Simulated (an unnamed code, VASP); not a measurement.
## One calculation of NiS, two programs

The input INCAR:

```
ALGO = Normal
EDIFF = 1E-6
ENCUT = 520
ISIF = 2
ISMEAR = 0
LASPH = T
LCHARG = F
LDAU = T
LDAUJ = 0 0
LDAUL = 2 -1
LDAUPRINT = 1
LDAUTYPE = 2
LDAUU = 6.2 0
LMAXMIX = 4
LREAL = F
LWAVE = F
NBANDS = 24
NELM = 150
PREC = Accurate
SIGMA = 0.03
```

The input KPOINTS:

```
k-points
0
Gamma
  8 8 5
```

Contents of POSCAR:

```
NiS
1.0
    3.4200013500      0.0000000000      0.0000000000
   -1.7100006800      2.9618080500      0.0000000000
    0.0000000000      0.0000000000      5.3000000000
Ni S
2 2
Direct
    0.0000000000      0.0000000000      0.0000000000
    0.0000000000      0.0000000000      0.5000000000
    0.3333333300      0.6666666700      0.2500000000
    0.6666666700      0.3333333300      0.7500000000
```

Input for the unnamed code:

```yaml
crystal:
  lattice:
    - [3.42000135, 0.0, 0.0]
    - [-1.71000068, 2.96180805, 0.0]
    - [0.0, 0.0, 5.3]
  atoms:
    - { symbol: Ni, position: [0.0, 0.0, 0.0] }
    - { symbol: Ni, position: [0.0, 0.0, 0.5] }
    - { symbol: S, position: [0.33333333, 0.66666667, 0.25] }
    - { symbol: S, position: [0.66666667, 0.33333333, 0.75] }
hamiltonian:
  xc: lda
  pseudopotentials: { kind: paw }
  hubbard: { sites: [{ species: Ni, l: d, u_eff: 6.2 }] }
basis:
  ecutwfc: 420
kpoints:
  mp_grid: { grid: [8, 8, 5] }
scf:
  occupations: { method: gaussian, width: 0.03 }
  lower_state_search: "off"
output:
  forces: true
  stress: true
  write_density: true
  write_potential: true
  elf: true
  volumetric_format: npy
```

Alike in both runs: task single point; functional LDA; k mesh 8 × 8 × 5; occupations gaussian, width 0.03 eV; no spin polarisation; Hubbard terms Ni d U = 6.2 eV.

|  | VASP | unnamed code |
| --- | --- | --- |
| version | VASP 6.6.1 | unnamed code |
| potentials or method | VASP PAW LDA potentials, release 64 (Ni, S) | PAW, plane waves, scalar-relativistic |
| plane-wave cutoff (eV) | 520 | 420 |
| valence electrons in the cell | 32 | 48 |

The unnamed code gave:

```
pressure (GPa)                                  : -11.2
largest component of the traceless stress (GPa) : 1.80
```

Question: Which values does VASP return?

Answer: Pressure (GPa): -17.7; largest component of the traceless stress (GPa): 1.68.

The programs project onto different local orbitals, so the same U acts differently. The two sets of potentials don't hold the same shells in valence. The unnamed code warned: «filled_band_counts_differ_across_k_points».

Caveats: the run has no spin polarisation; U without spin polarisation on a metal has little footing. Spin polarisation is off, so any magnetic state and its effect on volume and gap are missing.

How long it took:

- unnamed code: 2.9 s of wall time on 2 threads of an Arm Neoverse V2, started by `dft run input.yaml --threads 2 --pin off --max-ram 5120MiB --backend cpu --events-out ev --progress --plain --runs-dir out`.

Each run was timed once on a host shared with other jobs, which can slow it. A time includes anything else that the run computed. The unnamed code was a development build. These times show the scale of the cost.
